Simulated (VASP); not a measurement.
# HgS (Cinnabar): what moves the LDA gap besides the functional, part 2 of 2

Aim: test what besides the functional moves the gap of HgS (Cinnabar). The starting structure is a measured crystal structure from the Crystallography Open Database. Cell and atoms stay as given unless a step says otherwise.

VASP 6.6.1.

Results so far: reference 1.308 eV; cell and atoms relaxed by LDA 0.882 eV; no band path 1.308 eV.

## Step 5: Bands with a cutoff of 500 eV

Level of this step: LDA; plane waves and PAW (Hg, S) (VASP).

Against step 2 the input has ENCUT = 500.

File INCAR:

```
SYSTEM = HgS
PREC = Accurate
ENCUT = 500
EDIFF = 1E-06
NELM = 100
ISMEAR = 0
SIGMA = 0.03
LREAL = .FALSE.
ALGO = Normal
GGA = CA
NBANDS = 43
LORBIT = 11
LWAVE = .FALSE.
LCHARG = .FALSE.
KPAR = 4
```

File POSCAR:

```
HgS
1.0
    4.1450000000      0.0000000000      0.0000000000
   -2.0725000000      3.5896752987      0.0000000000
    0.0000000000      0.0000000000      9.4960000000
Hg S
3 3
Direct
    0.2802000000      0.2802000000      0.0000000000
    0.0000000000      0.7198000000      0.3333333333
    0.7198000000      0.0000000000      0.6666666667
    0.5111000000      0.5111000000      0.5000000000
    0.0000000000      0.4889000000      0.8333333333
    0.4889000000      0.0000000000      0.1666666667
```

File KPOINTS:

```
Automatic mesh
0
Gamma
6 6 4
0 0 0
```

File KPOINTS_OPT:

```
Line mode
8
Line-mode
Reciprocal
  0.00000000   0.00000000   0.00000000 GAMMA
  0.50000000   0.00000000   0.00000000 M

  0.50000000   0.00000000   0.00000000 M
  0.33333333   0.33333333   0.00000000 K

  0.33333333   0.33333333   0.00000000 K
  0.00000000   0.00000000   0.00000000 GAMMA

  0.00000000   0.00000000   0.00000000 GAMMA
  0.00000000   0.00000000   0.50000000 A

  0.00000000   0.00000000   0.50000000 A
  0.50000000   0.00000000   0.50000000 L

  0.50000000   0.00000000   0.50000000 L
  0.33333333   0.33333333   0.50000000 H

  0.33333333   0.33333333   0.50000000 H
  0.00000000   0.00000000   0.50000000 A

  0.50000000   0.00000000   0.50000000 L
  0.50000000   0.00000000   0.00000000 M

  0.33333333   0.33333333   0.00000000 K
  0.33333333   0.33333333   0.50000000 H
```

The projector-augmented-wave data sets are Hg and S (LDA family, release 64).

Run with:

```console
$ mpirun -np 4 vasp_std
```

Output:

```text
[... set-up lines as in an earlier step ...]
 entering main loop
       N       E                     dE             d eps       ncg     rms          rms(c)
DAV:   1     0.386299083777E+03    0.38630E+03   -0.24658E+04  2064   0.112E+03
DAV:   2     0.281553035253E+01   -0.38348E+03   -0.36155E+03  2284   0.291E+02
DAV:   3    -0.192184476650E+02   -0.22034E+02   -0.21835E+02  2464   0.705E+01
DAV:   4    -0.194393163478E+02   -0.22087E+00   -0.22065E+00  2408   0.703E+00
[...]
DAV:  11    -0.177891869543E+02    0.42423E-04   -0.35471E-04  2349   0.123E-01    0.416E-02
DAV:  12    -0.177891851317E+02    0.18226E-05   -0.51621E-05  2394   0.344E-02    0.359E-02
DAV:  13    -0.177891842148E+02    0.91689E-06   -0.14903E-06  1786   0.467E-03
   1 F= -.17789184E+02 E0= -.17789184E+02  d E =-.772438E-16
 Start KPOINTS_OPT (optional k-point list driver)
k-point batch [1-24\72]
       N       E                     dE             ncg
DAV:   1     0.519723875603E+04   -0.21175E+05     2064
DAV:   2    -0.405239358126E+04   -0.92496E+04     2292
DAV:   3    -0.457088107025E+04   -0.51849E+03     2437
DAV:   4    -0.457602639322E+04   -0.51453E+01     2424
DAV:   5    -0.457609302145E+04   -0.66628E-01     2454
DAV:   6    -0.457609434310E+04   -0.13216E-02     2472
DAV:   7    -0.457609437475E+04   -0.31646E-04     2433
DAV:   8    -0.457609437553E+04   -0.78457E-06     1888
[...]
k-point batch [49-72\72]
       N       E                     dE             ncg
DAV:   1     0.502117592252E+04   -0.28983E+05     2064
DAV:   2    -0.412407115934E+04   -0.91452E+04     2315
DAV:   3    -0.462155441506E+04   -0.49748E+03     2442
DAV:   4    -0.462628326258E+04   -0.47288E+01     2384
DAV:   5    -0.462634535098E+04   -0.62088E-01     2440
DAV:   6    -0.462634659691E+04   -0.12459E-02     2413
DAV:   7    -0.462634662626E+04   -0.29347E-04     2435
DAV:   8    -0.462634662696E+04   -0.70312E-06     1829
```

Run time: 82 s. Hardware: 4 MPI ranks of Intel Xeon Platinum 8488C (Sapphire Rapids), shared host; peak memory 1.3 GiB; 5.4 min of CPU time.

From OUTCAR (step 5):

```text
  Total       -0.9520067     -0.9520067     -1.0078557      0.0000000      0.0000000      0.0000000
  in kB      -10.7951869    -10.7951869    -11.4284819      0.0000000      0.0000000      0.0000000
  external PRESSURE =     -11.0062852 kB  Pullay stress =       0.0000000 kB

 POSITION                                       TOTAL-FORCE (eV/Angst)
 -----------------------------------------------------------------------------------
      0.58071      1.00583      0.00000         0.002344      0.004060      0.000000
     -1.49179      2.58385      3.16533         0.002344     -0.004060      0.000000
      2.98357      0.00000      6.33067        -0.004688     -0.000000     -0.000000
      1.05925      1.83468      4.74800        -0.090057     -0.155983      0.000000
     -1.01325      1.75499      7.91333        -0.090057      0.155983      0.000000
      2.02649      0.00000      1.58267         0.180114     -0.000000      0.000000
 -----------------------------------------------------------------------------------
    total drift:                               -0.000004     -0.000007     -0.000000

  FREE ENERGIE OF THE ION-ELECTRON SYSTEM (eV)
  ---------------------------------------------------
  free  energy   TOTEN  =       -17.7891842148 eV

  energy  without entropy=      -17.7891842148  energy(sigma->0) =      -17.78918421

[... 1 part as in an earlier step ...]

[... 2 further parts left out ...]
[key lines of the parts left out:]
E-fermi :   2.3333
```

With a cutoff of 500 eV the gap is 1.308 eV, +0.000 eV from the reference.

## Step 6: Bands with an 8×8×4 mesh

Against step 2 the input has an 8×8×4 mesh.

INCAR, as its differences from that of step 5:

```diff
@@ -2,3 +2,3 @@
 PREC = Accurate
-ENCUT = 500
+ENCUT = 350
 EDIFF = 1E-06
```

POSCAR is that of step 5.

File KPOINTS:

```
Automatic mesh
0
Gamma
8 8 4
0 0 0
```

KPOINTS_OPT is that of step 5.

Run with:

```console
$ mpirun -np 4 vasp_std
```

Output:

```text
[... set-up lines as in an earlier step ...]
 entering main loop
       N       E                     dE             d eps       ncg     rms          rms(c)
DAV:   1     0.312365920601E+03    0.31237E+03   -0.20219E+04  3010   0.847E+02
DAV:   2    -0.251134759263E+01   -0.31488E+03   -0.29994E+03  3400   0.256E+02
DAV:   3    -0.192801053480E+02   -0.16769E+02   -0.16637E+02  3590   0.593E+01
DAV:   4    -0.194342974824E+02   -0.15419E+00   -0.15408E+00  3532   0.574E+00
[...]
DAV:  11    -0.177826874424E+02    0.40524E-04   -0.36411E-04  3441   0.125E-01    0.423E-02
DAV:  12    -0.177826844019E+02    0.30406E-05   -0.52414E-05  3493   0.346E-02    0.356E-02
DAV:  13    -0.177826836182E+02    0.78371E-06   -0.16456E-06  2657   0.468E-03
   1 F= -.17782684E+02 E0= -.17782684E+02  d E =-.214395E-15
 Start KPOINTS_OPT (optional k-point list driver)
k-point batch [1-35\72]
       N       E                     dE             ncg
DAV:   1     0.508779854074E+04   -0.18145E+05     3010
DAV:   2    -0.601483654417E+04   -0.11103E+05     3397
DAV:   3    -0.658595701212E+04   -0.57112E+03     3577
DAV:   4    -0.659108631128E+04   -0.51293E+01     3516
DAV:   5    -0.659115423665E+04   -0.67925E-01     3623
DAV:   6    -0.659115550693E+04   -0.12703E-02     3596
DAV:   7    -0.659115553454E+04   -0.27607E-04     3431
DAV:   8    -0.659115553530E+04   -0.76192E-06     2548
[...]
k-point batch [71-72\72]
       N       E                     dE             ncg
DAV:   1     0.408134071033E+05   -0.26671E+04      172
DAV:   2     0.401992561724E+05   -0.61415E+03      194
DAV:   3     0.401704371975E+05   -0.28819E+02      200
DAV:   4     0.401702139950E+05   -0.22320E+00      192
DAV:   5     0.401702110129E+05   -0.29821E-02      200
DAV:   6     0.401702109575E+05   -0.55430E-04      192
DAV:   7     0.401702109563E+05   -0.11830E-05      192
DAV:   8     0.401702109563E+05   -0.34546E-07      152
```

Run time: 74 s. Hardware: 4 MPI ranks; peak memory 1.1 GiB; 4.9 min of CPU time.

Parts of OUTCAR (step 6):

```text
  Total       -1.2220476     -1.2220476     -1.2873599      0.0000000      0.0000000      0.0000000
  in kB      -13.8572896    -13.8572896    -14.5978921      0.0000000      0.0000000      0.0000000
  external PRESSURE =     -14.1041571 kB  Pullay stress =       0.0000000 kB

 POSITION                                       TOTAL-FORCE (eV/Angst)
 -----------------------------------------------------------------------------------
      0.58071      1.00583      0.00000         0.002233      0.003868      0.000000
     -1.49179      2.58385      3.16533         0.002233     -0.003868     -0.000000
      2.98357      0.00000      6.33067        -0.004467      0.000000      0.000000
      1.05925      1.83468      4.74800        -0.089349     -0.154757      0.000000
     -1.01325      1.75499      7.91333        -0.089349      0.154757      0.000000
      2.02649      0.00000      1.58267         0.178698      0.000000      0.000000
 -----------------------------------------------------------------------------------
    total drift:                                0.000001      0.000000      0.000000

  FREE ENERGIE OF THE ION-ELECTRON SYSTEM (eV)
  ---------------------------------------------------
  free  energy   TOTEN  =       -17.7826836182 eV

  energy  without entropy=      -17.7826836182  energy(sigma->0) =      -17.78268362

[... 1 part as in an earlier step ...]

[... 2 further parts left out ...]
[key lines of the parts left out:]
E-fermi :   2.3296
```

With an 8×8×4 mesh the gap is 1.308 eV, +0.000 eV from the reference.

## Step 7: All runs side by side

```tsv
run	gap (eV)	change (eV)	core minutes
reference	1.308	-	3.73
cell and atoms relaxed by LDA	0.882	-0.426	3.6
no band path	1.308	0.0	1.33
a cutoff of 500 eV	1.308	0.0	5.47
an 8×8×4 mesh	1.308	0.0	4.93
```

Core minutes are wall time times ranks of the run shown, on a shared host.

## Step 8: Summary of results

- reference gap: 1.308 eV
- gap with cell and atoms relaxed by LDA: 0.882 eV
- gap with no band path: 1.308 eV
- gap with a cutoff of 500 eV: 1.308 eV
- gap with an 8×8×4 mesh: 1.308 eV

What this shows: Among the runs that read a gap along the path, the one with cell and atoms relaxed by LDA moves it most, by -0.426 eV. On finer settings it changes by +0.000 eV with a cutoff of 500 eV and +0.000 eV with an 8×8×4 mesh, not denser along every axis. The functional's own error isn't tested here. Further runs on this material are not shown.

[Lines on the potential files, build, host, timing and source positions are cut from VASP's logs without a mark.]

[Logs are printed without paths, hosts, clocks, repeated set-up lines and the standing remarks that a program may print on its own settings, such as how far it seeks lower states.]

[Hosts, paths, dates, database ids (printed as entryN), source tags and the programs' standing remarks are cut or masked in the printed files.]
